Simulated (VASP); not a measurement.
# SnF4 (I4/mmm) in VASP: notebook, part 2 of 2

VASP 6.6.1. Earlier steps stand in the parts before.

## 4. Single point, PBEsol (strain -0.040 along x and y, +0.000 along z)

Contents of INCAR:

```
PREC = Accurate
ENCUT = 520
EDIFF = 1E-6
ISMEAR = 0
SIGMA = 0.05
LREAL = F
LASPH = T
NELM = 100
ALGO = Normal
ISIF = 2
LWAVE = F
LCHARG = F
GGA = PS
NBANDS = 29
```

Contents of KPOINTS:

```
regular mesh
0
Gamma
  8 8 8
```

Contents of POSCAR:

```
SnF4
1.0
   -1.9440000000      1.9440000000      3.9650000000
    1.9440000000     -1.9440000000      3.9650000000
    1.9440000000      1.9440000000     -3.9650000000
Sn F
1 4
Direct
    0.0000000000      0.0000000000      0.0000000000
    0.2370000000      0.2370000000      0.0000000000
    0.7630000000      0.7630000000      0.0000000000
    0.5000000000      0.0000000000      0.5000000000
    0.0000000000      0.5000000000      0.5000000000
```

Potentials or basis: VASP PAW PBE potentials, release 64 (Sn_d, F).

Run with:

```bash
> cat potpaw_PBE.64/Sn_d/POTCAR potpaw_PBE.64/F/POTCAR > POTCAR
> mpirun -np 1 vasp_std > vasp.out
```

OUTCAR:

```text
PREC = Accurate
   ENCUT = 520
   EDIFF = 1E-6
   ISMEAR = 0
   LREAL = F
   LASPH = T
   NELM = 100
   ISIF = 2
   GGA = PS

 ion  position               nearest neighbor table
   1  0.000  0.000  0.000-   2 1.88   3 1.88   4 1.94   5 1.94   5 1.94   4 1.94
   2  0.237  0.237  0.000-   1 1.88
   3  0.763  0.763  0.000-   1 1.88
   4  0.500  0.000  0.500-   1 1.94   1 1.94
   5  0.000  0.500  0.500-   1 1.94   1 1.94

  LATTYP: Found a body centered tetragonal cell.
 ALAT       =     3.8880000000
 C/A-ratio  =     2.0396090535

  Lattice vectors:

 A1 = (  -1.9440000000,   1.9440000000,   3.9650000000)
 A2 = (   1.9440000000,  -1.9440000000,   3.9650000000)
 A3 = (   1.9440000000,   1.9440000000,  -3.9650000000)

Analysis of symmetry for initial positions (statically):
=====================================================================
 Subroutine PRICEL returns:
 Original cell was already a primitive cell.

 Routine SETGRP: Setting up the symmetry group for a
 body centered tetragonal supercell.

 Subroutine GETGRP returns: Found 16 space group operations
 (whereof 16 operations were pure point group operations)
 out of a pool of 16 trial point group operations.

The static configuration has the point symmetry D_4h.

Analysis of symmetry for dynamics (positions and initial velocities):
=====================================================================
 Subroutine PRICEL returns:
 Original cell was already a primitive cell.

 Routine SETGRP: Setting up the symmetry group for a
 body centered tetragonal supercell.

 Subroutine GETGRP returns: Found 16 space group operations
 (whereof 16 operations were pure point group operations)
 out of a pool of 16 trial point group operations.

The dynamic configuration has the point symmetry D_4h.

 Subroutine INISYM returns: Found 16 space group operations
 (whereof 16 operations are pure point group operations),
 and found     1 'primitive' translations

----------------------------------------------------------------------------------------

                                     Primitive cell

  volume of cell :      59.9371

  direct lattice vectors                    reciprocal lattice vectors
    -1.944000000  1.944000000  3.965000000     0.000000000  0.257201646  0.126103405
     1.944000000 -1.944000000  3.965000000     0.257201646  0.000000000  0.126103405
     1.944000000  1.944000000 -3.965000000     0.257201646  0.257201646  0.000000000

  length of vectors
     4.824883107  4.824883107  4.824883107     0.286452012  0.286452012  0.363738056

  position of ions in fractional coordinates (direct lattice)
     0.000000000  0.000000000  0.000000000
     0.237000000  0.237000000  0.000000000
     0.763000000  0.763000000  0.000000000
     0.500000000  0.000000000  0.500000000
     0.000000000  0.500000000  0.500000000

  ion indices of the primitive-cell ions
   primitive index   ion index
                 1           1
                 2           2
                 3           3
                 4           4
                 5           5

----------------------------------------------------------------------------------------

 KPOINTS: regular mesh

Automatic generation of k-mesh.
 Grid dimensions read from file:
 generate k-points for:    8    8    8

 Generating k-lattice:

  Cartesian coordinates                     Fractional coordinates (reciprocal lattice)
     0.000000000  0.032150206  0.015762926     0.125000000  0.000000000  0.000000000
     0.032150206  0.000000000  0.015762926     0.000000000  0.125000000  0.000000000
     0.032150206  0.032150206  0.000000000     0.000000000  0.000000000  0.125000000

  Length of vectors
     0.035806502  0.035806502  0.045467257

  Shift w.r.t. Gamma in fractional coordinates (k-lattice)
     0.000000000  0.000000000  0.000000000

 Subroutine IBZKPT returns following result:
 ===========================================

 Found     59 irreducible k-points:

 Following reciprocal coordinates:
            Coordinates               Weight
  0.000000  0.000000  0.000000      1.000000
  0.125000 -0.000000  0.000000      8.000000
  0.250000 -0.000000  0.000000      8.000000
  0.375000 -0.000000  0.000000      8.000000
  0.500000 -0.000000  0.000000      4.000000
  0.125000  0.125000  0.000000      8.000000
[... 16 lines left out ...]
  0.250000  0.125000  0.125000     16.000000
  0.375000  0.125000  0.125000      8.000000
 [... further k-points ...]
   k-points           NKPTS =     59   k-points in BZ     NKDIM =     59   number of bands    NBANDS=     29
   number of dos      NEDOS =    301   number of ions     NIONS =      5
   total plane-waves  NPLWV =  46656
   dimension x,y,z NGX =    36 NGY =   36 NGZ =   36
   dimension x,y,z NGXF=    72 NGYF=   72 NGZF=   72
   ions per type =               1   4
   NGX,Y,Z   is equivalent  to a cutoff of  12.40, 12.40, 12.40 a.u.
   NGXF,Y,Z  is equivalent  to a cutoff of  24.81, 24.81, 24.81 a.u.
 SYSTEM =  unknown system
   PREC   = accura    normal or accurate (medium, high low for compatibility)
   ISTART =      0    job   : 0-new  1-cont  2-samecut
   ICHARG =      2    charge: 1-file 2-atom 10-const
   ISPIN  =      1    spin polarized calculation?
   LNONCOLLINEAR =      F non collinear calculations
   LSORBIT =      F    spin-orbit coupling
   LASPH  =      T    aspherical Exc in radial PAW
   ENCUT  =  520.0 eV  38.22 Ry    6.18 a.u.   8.97  8.97  8.97*2*pi/ulx,y,z
   NELM   =    100;   NELMIN=  2; NELMDL= -5     # of ELM steps
   EDIFF  = 0.1E-05   stopping-criterion for ELM
   LREAL  =      F    real-space projection
[... 7 lines left out ...]
   TEBEG  =    0.0;   TEEND  =   0.0 temperature during run
   PSTRESS=    0.0 pullay stress
   NELECT =      42.0000    total number of electrons
   NUPDOWN=      -1.0000    fix difference up-down
   EMIN   =  10.00;   EMAX   =-10.00  energy-range for DOS
   EFERMI =   0.00;   METHOD = LEGACY
   ISMEAR =     0;   SIGMA  =   0.05  broadening in eV -4-tet -1-fermi 0-gaus
   EFERMI_NEDOS =   21; number of points for ismear=-14 and -15
   IALGO  =     38    algorithm
   IMIX   =      4    mixing-type and parameters
     AMIX     =   0.40;   BMIX     =  1.00
     AMIX_MAG =   1.60;   BMIX_MAG =  1.00
  volume/ion in A,a.u.               =      11.99        80.90
  Fermi-wavevector in a.u.,A,eV,Ry     =   1.454095  2.747841 28.768042  2.114391
  Thomas-Fermi vector in A             =   2.571285
   LORBIT       =      0    0 simple, 1 ext, 2 COOP (PROOUT), +10 PAW based schemes
   GGA     = PS    functional components
   LHFCALC =     F    Hartree Fock is set to
   AEXX    =    0.0000 exact exchange contribution
   IVDW    =     0    specifies the selected vdW correction
   LEPSILON=     F    determine dielectric tensor
   LRPA    =     F    only Hartree local field effects (RPA)
 non-spin polarized calculation
 Gauss-broadening in eV      SIGMA  =   0.05
  energy-cutoff  :      520.00
  volume of cell :       59.94
 maximum number of plane-waves:      1638
   NGX = 17   NGY = 17   NGZ = 17

 number of electron      41.9999972 magnetization

 Free energy of the ion-electron system (eV)
  ---------------------------------------------------
  ext. energy  EPLUGINS =         0.00000000
  ---------------------------------------------------
  free energy    TOTEN  =       -23.40137817 eV

  energy without entropy =      -23.40137817  energy(sigma->0) =      -23.40137817

 E-fermi :   1.3415     XC(G=0): -10.4043

 val. band max:        1.0567845479   @ k =   0.5000   0.5000   0.0000
 cond. band min:       4.6754433467   @ k =   0.0000   0.0000   0.0000
 fundamental gap:      3.6186587989
 Fermi energy:         1.3415279457

 k-point     1 :       0.0000    0.0000    0.0000
  band No.  band energies     occupation
      1     -22.3807      2.00000
      2     -22.3377      2.00000
      3     -20.6315      2.00000
      4     -18.8527      2.00000
      5     -18.1419      2.00000
      6     -17.9775      2.00000
[... 21 lines left out ...]
     28      17.0912      0.00000
     29      17.6307      0.00000
[... 705 lines left out ...]
 k-point    24 :       0.3750    0.1250    0.1250
  band No.  band energies     occupation
      1     -21.9672      2.00000
      2     -21.4397      2.00000
      3     -20.5035      2.00000
      4     -19.0780      2.00000
      5     -18.2349      2.00000
      6     -18.1949      2.00000
[... 21 lines left out ...]
     28      17.1988      0.00000
     29      17.8252      0.00000

 [... further k-points ...]
[... 5 lines left out ...]
  --------------------------------------------------------------------------------------
  -------------------------------------------------------------------------------------
  Total        8.1992139      8.1992139      3.0322818      0.0000000      0.0000000      0.0000000
  in kB      219.1730218    219.1730218     81.0558628      0.0000000      0.0000000      0.0000000
  external PRESSURE =     173.1339688 kB  Pullay stress =       0.0000000 kB

 VOLUME and BASIS-vectors are now :
 -----------------------------------------------------------------------------
  energy-cutoff  :      520.00
  volume of cell :       59.94
      direct lattice vectors                 reciprocal lattice vectors
    -1.944000000  1.944000000  3.965000000     0.000000000  0.257201646  0.126103405
     1.944000000 -1.944000000  3.965000000     0.257201646  0.000000000  0.126103405
     1.944000000  1.944000000 -3.965000000     0.257201646  0.257201646  0.000000000

 POSITION                                       TOTAL-FORCE (eV/Angst)
 -----------------------------------------------------------------------------------
      0.00000      0.00000      0.00000        -0.000000     -0.000000      0.000000
      0.00000      0.00000      1.87941         0.000000      0.000000      0.785083
      0.00000      0.00000      6.05059        -0.000000     -0.000000     -0.785083
      0.00000      1.94400      0.00000        -0.000000     -0.000000      0.000000
      1.94400      0.00000      0.00000        -0.000000     -0.000000     -0.000000
 -----------------------------------------------------------------------------------
    total drift:                                0.000000      0.000000     -0.000000

  FREE ENERGIE OF THE ION-ELECTRON SYSTEM (eV)
  ---------------------------------------------------
  free  energy   TOTEN  =       -23.4013781712 eV

  energy  without entropy=      -23.4013781712  energy(sigma->0) =      -23.40137817
```

stdout:

```text
POSCAR found type information on POSCAR SnF
 POSCAR found :  2 types and       5 ions
 scaLAPACK will be used
 -----------------------------------------------------------------------------
|                                                                             |
|                                                                             |
|     You enforced a specific xc type in the INCAR file but a different       |
|     I HOPE YOU KNOW WHAT YOU ARE DOING!                                     |
|                                                                             |
 -----------------------------------------------------------------------------

 LDA part: xc-table for (Slater+PW92), standard interpolation
 POSCAR, INCAR and KPOINTS ok, starting setup
 FFT: planning ... GRIDC
 FFT: planning ... GRID_SOFT
 FFT: planning ... GRID
 WAVECAR not read
 entering main loop
```

Run time: 1.8 min. Hardware: 1 thread of Intel Xeon 6975P-C, shared host; peak memory 0.25 GiB.

Results:

| Quantity | Value |
| --- | --- |
| Free energy | -23.4014 eV |
| Pressure | 17.3 GPa |
| Largest force | 0.785 eV/Å |
| Band gap on the k mesh | 3.62 eV, indirect (least direct gap 3.91 eV) |

Forces on the atoms (eV/Å):
```
Sn   0.000  0.000  0.000
F    0.000  0.000  0.785
F    0.000  0.000 -0.785
F    0.000  0.000  0.000
F    0.000  0.000  0.000
```

Stress tensor (GPa, compression positive):
```
21.92  0.00  0.00
 0.00 21.92  0.00
 0.00  0.00  8.11
```

Caveat: the cell differs from its parent crystal (strain -0.040 along x and y, +0.000 along z); the PAW data sets were made with another functional, which shifts forces and pressure a little; spin-orbit coupling is left out, which moves the levels of the heavy elements.

## 5. Single point, PBEsol (strain +0.000 along x and y, -0.040 along z)

Contents of INCAR:

```
SYSTEM = SnF4
  ALGO = Normal
  EDIFF = 1E-7
  ENCUT = 520
  GGA = PS
  ISIF = 2
  ISMEAR = 0
  LASPH = .TRUE.
  LCHARG = .FALSE.
  LREAL = .FALSE.
  LWAVE = .FALSE.
  NBANDS = 29
  NELM = 80
  PREC = Accurate
  SIGMA = 0.05
```

Contents of KPOINTS:

```
k-points
0
G
  8 8 8
  0 0 0
```

Edit POSCAR of step 4 so:

```diff
@@ -2,5 +2,5 @@
 1.0
-   -1.9440000000      1.9440000000      3.9650000000
-    1.9440000000     -1.9440000000      3.9650000000
-    1.9440000000      1.9440000000     -3.9650000000
+   -2.0250000000      2.0250000000      3.8064000000
+    2.0250000000     -2.0250000000      3.8064000000
+    2.0250000000      2.0250000000     -3.8064000000
 Sn F
```

Run with:

```bash
> cat potpaw_PBE.64/Sn_d/POTCAR potpaw_PBE.64/F/POTCAR > POTCAR
> mpirun -np 1 vasp_std > vasp.out
```

It took 2 min on 1 thread of Intel Xeon 6975P-C, shared host; peak memory 0.25 GiB.

The run converged. Its results:

```
Free energy            : -23.5394 eV
Pressure               : 13.7 GPa
Largest force          : 2.904 eV/Å
Band gap on the k mesh : 4.31 eV, indirect (least direct gap 4.58 eV)
```

Forces in eV/Å, atoms in the order of the input:
```
Sn   0.000  0.000  0.000
F    0.000  0.000  2.904
F    0.000  0.000 -2.904
F    0.000  0.000  0.000
F    0.000  0.000  0.000
```

Stress tensor (GPa, compression positive):
```
 6.04  0.00  0.00
 0.00  6.04  0.00
 0.00  0.00 28.93
```

Levels at points of the mesh, in eV from the valence-band top:
| k point | band 18 | band 19 | band 20 | band 21 | band 22 | band 23 | band 24 | band 25 |
| --- | --- | --- | --- | --- | --- | --- | --- | --- |
| (0.00, 0.00, 0.00) | -1.22 | -0.92 | -0.27 | -0.27 | 4.31 | 12.31 | 13.31 | 13.31 |
| (0.50, 0.00, 0.00) | -0.78 | -0.74 | -0.57 | -0.34 | 7.06 | 10.03 | 12.71 | 12.87 |
| (0.50, 0.50, 0.00) | -0.58 | -0.40 | -0.31 | 0.00 | 8.85 | 9.32 | 9.99 | 12.02 |
| (0.50, 0.50, 0.50) | -0.92 | -0.92 | -0.17 | -0.17 | 5.69 | 11.14 | 13.20 | 13.85 |

Caveat: the cell differs from its parent crystal (strain +0.000 along x and y, -0.040 along z); the PAW data sets were made with another functional, which shifts forces and pressure a little; spin-orbit coupling is left out, which moves the levels of the heavy elements.

## 6. Summary

| cell | gap on the mesh (eV) | pressure (GPa) | largest force (eV/Å) |
| --- | --- | --- | --- |
| a = 5.028 Å, angles 136.5, 136.5, 63.2°, 5 atoms | 2.17 | 21.3 | 1.85 |
| a = 4.638 Å, angles 128.2, 128.2, 76.3°, 5 atoms | 5.23 | 26.2 | 6.28 |
| a = 4.825 Å, angles 132.5, 132.5, 69.5°, 5 atoms | 3.62 | 17.3 | 0.79 |
| a = 4.763 Å, angles 129.7, 129.7, 73.9°, 5 atoms | 4.31 | 13.7 | 2.90 |

Alike in all rows: task single point; level PBEsol; potentials or basis VASP PAW PBE potentials, release 64 (Sn_d, F); no spin polarisation; k mesh 8 × 8 × 8; cutoff (eV) 520; smearing gaussian 0.05 eV.

Caveats: the PAW data sets were made with another functional, which shifts forces and pressure a little; spin-orbit coupling is left out, which moves the levels of the heavy elements.

Total energies depend on the potentials used, so only differences within one code and one set of settings carry meaning.
